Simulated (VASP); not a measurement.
# K3BrCl2 (P-3m1) in VASP: a series of runs, part 3 of 3

VASP 6.6.1. The steps go on from the part before.

### 6 Single point, PBEsol

This run uses another cell than the first one, of 35.35 Å³/atom.

The input, INCAR:

```
ALGO = Normal
EDIFF = 1E-7
ENCUT = 520
GGA = PS
ISIF = 2
ISMEAR = 0
LASPH = T
LCHARG = F
LREAL = F
LWAVE = F
NBANDS = 33
NELM = 60
PREC = Accurate
SIGMA = 0.01
```

The input, KPOINTS:

```
k-points
0
Gamma
  6 6 2
```

The input, POSCAR:

```
K3BrCl2
1.0
    4.6391127601      0.0000000000      0.0000000000
   -2.3195563800      4.0175891707      0.0000000000
    0.0000000000      0.0000000000     11.3795475879
K Br Cl
3 1 2
Direct
    0.0000000000      0.0000000000      0.5000000000
    0.3333333333      0.6666666667      0.1769820000
    0.6666666667      0.3333333333      0.8230180000
    0.0000000000      0.0000000000      0.0000000000
    0.3333333333      0.6666666667      0.6616930000
    0.6666666667      0.3333333333      0.3383070000
```

Potentials or basis: VASP PAW PBE potentials, release 64 (K_sv, Br, Cl).

Started as:

```sh
cat potpaw_PBE.64/K_sv/POTCAR potpaw_PBE.64/Br/POTCAR potpaw_PBE.64/Cl/POTCAR > POTCAR
mpirun -np 1 vasp_std > vasp.out
```

OUTCAR:

```text
EDIFF = 1E-7
   ENCUT = 520
   GGA = PS
   ISIF = 2
   ISMEAR = 0
   LASPH = T
   LREAL = F
   NELM = 60
   PREC = Accurate

 ion  position               nearest neighbor table
   1  0.000  0.000  0.500-
   2  0.333  0.667  0.177-
   3  0.667  0.333  0.823-
   4  0.000  0.000  0.000-
   5  0.333  0.667  0.662-
   6  0.667  0.333  0.338-

  LATTYP: Found a hexagonal cell.
 ALAT       =     4.6391127601
 C/A-ratio  =     2.4529577478

  Lattice vectors:

 A1 = (   4.6391127601,   0.0000000000,   0.0000000000)
 A2 = (  -2.3195563800,   4.0175891707,   0.0000000000)
 A3 = (   0.0000000000,   0.0000000000,  11.3795475879)

Analysis of symmetry for initial positions (statically):
=====================================================================
 Subroutine PRICEL returns:
 Original cell was already a primitive cell.

 Routine SETGRP: Setting up the symmetry group for a
 hexagonal supercell.

 Subroutine GETGRP returns: Found 12 space group operations
 (whereof 12 operations were pure point group operations)
 out of a pool of 24 trial point group operations.

The static configuration has the point symmetry D_3d.

Analysis of symmetry for dynamics (positions and initial velocities):
=====================================================================
 Subroutine PRICEL returns:
 Original cell was already a primitive cell.

 Routine SETGRP: Setting up the symmetry group for a
 hexagonal supercell.

 Subroutine GETGRP returns: Found 12 space group operations
 (whereof 12 operations were pure point group operations)
 out of a pool of 24 trial point group operations.

The dynamic configuration has the point symmetry D_3d.

 Subroutine INISYM returns: Found 12 space group operations
 (whereof 12 operations are pure point group operations),
 and found     1 'primitive' translations

----------------------------------------------------------------------------------------

                                     Primitive cell

  volume of cell :     212.0926

  direct lattice vectors                    reciprocal lattice vectors
     4.639112760  0.000000000  0.000000000     0.215558459  0.124452745  0.000000000
    -2.319556380  4.017589171  0.000000000     0.000000000  0.248905490  0.000000000
     0.000000000  0.000000000 11.379547588     0.000000000  0.000000000  0.087876956

  length of vectors
     4.639112760  4.639112474 11.379547588     0.248905474  0.248905490  0.087876956

  position of ions in fractional coordinates (direct lattice)
     0.000000000  0.000000000  0.500000000
     0.333333333  0.666666667  0.176982000
     0.666666667  0.333333333  0.823018000
     0.000000000  0.000000000  0.000000000
     0.333333333  0.666666667  0.661693000
     0.666666667  0.333333333  0.338307000

  ion indices of the primitive-cell ions
   primitive index   ion index
                 1           1
[... 29 lines left out ...]

 Found     14 irreducible k-points:

 Following reciprocal coordinates:
            Coordinates               Weight
  0.000000  0.000000  0.000000      1.000000
  0.166667  0.000000  0.000000      6.000000
  0.333333  0.000000  0.000000      6.000000
  0.500000  0.000000  0.000000      3.000000
  0.166667  0.166667  0.000000      6.000000
  0.333333  0.166667  0.000000     12.000000
  0.333333  0.333333  0.000000      2.000000
  0.000000  0.000000  0.500000      1.000000
  0.166667  0.000000  0.500000      6.000000
  0.333333  0.000000  0.500000      6.000000
  0.500000  0.000000  0.500000      3.000000
  0.166667  0.166667  0.500000      6.000000
  0.333333  0.166667  0.500000     12.000000
  0.333333  0.333333  0.500000      2.000000
   k-points           NKPTS =     14   k-points in BZ     NKDIM =     14   number of bands    NBANDS=     33
   number of dos      NEDOS =    301   number of ions     NIONS =      6
   total plane-waves  NPLWV = 116640
   dimension x,y,z NGX =    36 NGY =   36 NGZ =   90
   dimension x,y,z NGXF=    72 NGYF=   72 NGZF=  180
   ions per type =               3   1   2
   NGX,Y,Z   is equivalent  to a cutoff of  12.90, 12.90, 13.15 a.u.
   NGXF,Y,Z  is equivalent  to a cutoff of  25.80, 25.80, 26.30 a.u.
 SYSTEM =  unknown system
   PREC   = accura    normal or accurate (medium, high low for compatibility)
   ISTART =      0    job   : 0-new  1-cont  2-samecut
   ICHARG =      2    charge: 1-file 2-atom 10-const
   ISPIN  =      1    spin polarized calculation?
   LNONCOLLINEAR =      F non collinear calculations
   LSORBIT =      F    spin-orbit coupling
   LASPH  =      T    aspherical Exc in radial PAW
   ENCUT  =  520.0 eV  38.22 Ry    6.18 a.u.   8.63  8.63 21.16*2*pi/ulx,y,z
   NELM   =     60;   NELMIN=  2; NELMDL= -5     # of ELM steps
   EDIFF  = 0.1E-06   stopping-criterion for ELM
   LREAL  =      F    real-space projection
   EDIFFG = 0.1E-05   stopping-criterion for IOM
   NSW    =      0    number of steps for IOM
   IBRION =     -1    ionic relax: 0-MD 1-quasi-New 2-CG
   NFREE  =      0    steps in history (QN), initial steepest desc. (CG)
   ISIF   =      2    stress and relaxation
   ISYM   =      2    0-nonsym 1-usesym 2-fastsym
   POTIM  = 0.5000    time-step for ionic-motion
   TEBEG  =    0.0;   TEEND  =   0.0 temperature during run
   PSTRESS=    0.0 pullay stress
   NELECT =      48.0000    total number of electrons
   NUPDOWN=      -1.0000    fix difference up-down
   EMIN   =  10.00;   EMAX   =-10.00  energy-range for DOS
   EFERMI =   0.00;   METHOD = LEGACY
   ISMEAR =     0;   SIGMA  =   0.01  broadening in eV -4-tet -1-fermi 0-gaus
   EFERMI_NEDOS =   21; number of points for ismear=-14 and -15
   IALGO  =     38    algorithm
   IMIX   =      4    mixing-type and parameters
     AMIX     =   0.40;   BMIX     =  1.00
     AMIX_MAG =   1.60;   BMIX_MAG =  1.00
  volume/ion in A,a.u.               =      35.35       238.55
  Fermi-wavevector in a.u.,A,eV,Ry     =   0.997654  1.885293 13.542071  0.995314
  Thomas-Fermi vector in A             =   2.129825
   LORBIT       =      0    0 simple, 1 ext, 2 COOP (PROOUT), +10 PAW based schemes
   GGA     = PS    functional components
   LHFCALC =     F    Hartree Fock is set to
   AEXX    =    0.0000 exact exchange contribution
   IVDW    =     0    specifies the selected vdW correction
   LEPSILON=     F    determine dielectric tensor
   LRPA    =     F    only Hartree local field effects (RPA)
 non-spin polarized calculation
 Gauss-broadening in eV      SIGMA  =   0.01
  energy-cutoff  :      520.00
  volume of cell :      212.09
 maximum number of plane-waves:      5742
 NGX is ok and might be reduce to    36
   NGX = 17   NGY = 17   NGZ = 43

 number of electron      47.9999999 magnetization

 Free energy of the ion-electron system (eV)
  ---------------------------------------------------
  ext. energy  EPLUGINS =         0.00000000
  ---------------------------------------------------
  free energy    TOTEN  =       -20.40156254 eV

  energy without entropy =      -20.40156254  energy(sigma->0) =      -20.40156254

 E-fermi :  -1.8345     XC(G=0):  -7.3333

 val. band max:       -1.8858176477   @ k =   0.0000   0.0000   0.0000
 cond. band min:       2.3801092987   @ k =   0.0000   0.0000   0.0000
 fundamental gap:      4.2659269464
 Fermi energy:        -1.8345378879

 k-point     1 :       0.0000    0.0000    0.0000
  band No.  band energies     occupation
      1     -29.6283      2.00000
      2     -29.5844      2.00000
      3     -29.5828      2.00000
      4     -14.4327      2.00000
      5     -14.3754      2.00000
      6     -14.1579      2.00000
[... 493 lines left out ...]
     32       6.6572      0.00000
     33       6.8850      0.00000

------------------------ aborting loop because EDIFF is reached ----------------------------------------

  FORCE on cell =-STRESS in cart. coord.  units (eV):
  Direction    XX          YY          ZZ          XY          YZ          ZX
  --------------------------------------------------------------------------------------
  -------------------------------------------------------------------------------------
  Total       -1.7890666     -1.7890663     -1.7824715     -0.0000000      0.0000000      0.0000000
  in kB      -13.5148628    -13.5148606    -13.4650428     -0.0000000      0.0000000      0.0000000
  external PRESSURE =     -13.4982554 kB  Pullay stress =       0.0000000 kB

 VOLUME and BASIS-vectors are now :
 -----------------------------------------------------------------------------
  energy-cutoff  :      520.00
  volume of cell :      212.09
      direct lattice vectors                 reciprocal lattice vectors
     4.639112760  0.000000000  0.000000000     0.215558459  0.124452745  0.000000000
    -2.319556380  4.017589171  0.000000000     0.000000000  0.248905490  0.000000000
     0.000000000  0.000000000 11.379547588     0.000000000  0.000000000  0.087876956

 POSITION                                       TOTAL-FORCE (eV/Angst)
 -----------------------------------------------------------------------------------
      0.00000      0.00000      5.68977        -0.000000      0.000000      0.000000
     -0.00000      2.67839      2.01398         0.000000      0.000000     -0.009457
      2.31956      1.33920      9.36557         0.000000      0.000000      0.009457
      0.00000      0.00000      0.00000        -0.000000      0.000000      0.000000
     -0.00000      2.67839      7.52977        -0.000000      0.000000     -0.006312
      2.31956      1.33920      3.84978        -0.000000      0.000000      0.006312
 -----------------------------------------------------------------------------------
    total drift:                                0.000000     -0.000000      0.000000

  FREE ENERGIE OF THE ION-ELECTRON SYSTEM (eV)
  ---------------------------------------------------
  free  energy   TOTEN  =       -20.4015625363 eV

  energy  without entropy=      -20.4015625363  energy(sigma->0) =      -20.40156254
```

OSZICAR:

```text
N       E                     dE             d eps       ncg     rms          rms(c)
DAV:   1     0.360578475585E+03    0.36058E+03   -0.21096E+04   924   0.126E+03
DAV:   2     0.103300842173E+02   -0.35025E+03   -0.33526E+03  1203   0.327E+02
DAV:   3    -0.202706731961E+02   -0.30601E+02   -0.30479E+02  1399   0.817E+01
DAV:   4    -0.210799454268E+02   -0.80927E+00   -0.80750E+00  1352   0.145E+01
DAV:   5    -0.211318439422E+02   -0.51899E-01   -0.51893E-01  1376   0.247E+00    0.489E+00
DAV:   6    -0.204100951704E+02    0.72175E+00   -0.13508E+00  1142   0.398E+00    0.381E+00
DAV:   7    -0.203612824208E+02    0.48813E-01   -0.36749E-01  1183   0.218E+00    0.238E+00
DAV:   8    -0.203977982780E+02   -0.36516E-01   -0.87233E-02  1327   0.135E+00    0.396E-01
DAV:   9    -0.203985732908E+02   -0.77501E-03   -0.10564E-02  1192   0.389E-01    0.156E-01
DAV:  10    -0.204014418595E+02   -0.28686E-02   -0.31765E-03  1110   0.291E-01    0.372E-02
DAV:  11    -0.204015361116E+02   -0.94252E-04   -0.14471E-04  1424   0.505E-02    0.334E-02
DAV:  12    -0.204015572675E+02   -0.21156E-04   -0.10070E-04  1135   0.386E-02    0.919E-03
DAV:  13    -0.204015608348E+02   -0.35673E-05   -0.72982E-06  1344   0.122E-02    0.368E-03
DAV:  14    -0.204015624439E+02   -0.16091E-05   -0.13006E-06  1126   0.496E-03    0.300E-03
DAV:  15    -0.204015625363E+02   -0.92433E-07   -0.74934E-07  1087   0.460E-03
   1 F= -.20401563E+02 E0= -.20401563E+02  d E =-.599458E-15
```

It took 3.8 min on 1 thread of Intel Xeon 8481C, shared host; peak memory 0.36 GiB.

What came out:

```yaml
Free_energy: -20.4016 eV
Pressure: -1.3 GPa
Largest_force: 0.009 eV/Å
Band_gap_on_the_k_mesh: 4.27 eV
```

Forces in eV/Å, atoms in the order of the input:
```
K    0.000  0.000  0.000
K    0.000  0.000 -0.009
K    0.000  0.000  0.009
Br   0.000  0.000  0.000
Cl   0.000  0.000 -0.006
Cl   0.000  0.000  0.006
```

Caveat: the PAW data sets were made with another functional, which shifts forces and pressure a little.

### 7 The runs side by side

| cell | gap on the mesh (eV) | pressure (GPa) | largest force (eV/Å) |
| --- | --- | --- | --- |
| a = 4.481, b = 4.481, c = 10.992 Å, angles 90.0, 90.0, 120.0°, 6 atoms | 4.55 | 0.1 | 0.01 |
| a = 4.522, b = 4.522, c = 11.091 Å, angles 90.0, 90.0, 120.0°, 6 atoms | 4.47 | -0.4 | 0.01 |
| a = 4.561, b = 4.561, c = 11.189 Å, angles 90.0, 90.0, 120.0°, 6 atoms | 4.40 | -0.7 | 0.01 |
| a = 4.601, b = 4.601, c = 11.285 Å, angles 90.0, 90.0, 120.0°, 6 atoms | 4.33 | -1.1 | 0.01 |
| a = 4.639, b = 4.639, c = 11.380 Å, angles 90.0, 90.0, 120.0°, 6 atoms | 4.27 | -1.3 | 0.01 |

Alike in all rows: task single point; level PBEsol; potentials or basis VASP PAW PBE potentials, release 64 (K_sv, Br, Cl); no spin polarisation; k mesh 6 × 6 × 2; cutoff (eV) 520; smearing gaussian 0.01 eV.

Caveats: the PAW data sets were made with another functional, which shifts forces and pressure a little.

Total energies depend on the potentials used, so only differences within one code and one set of settings carry meaning.
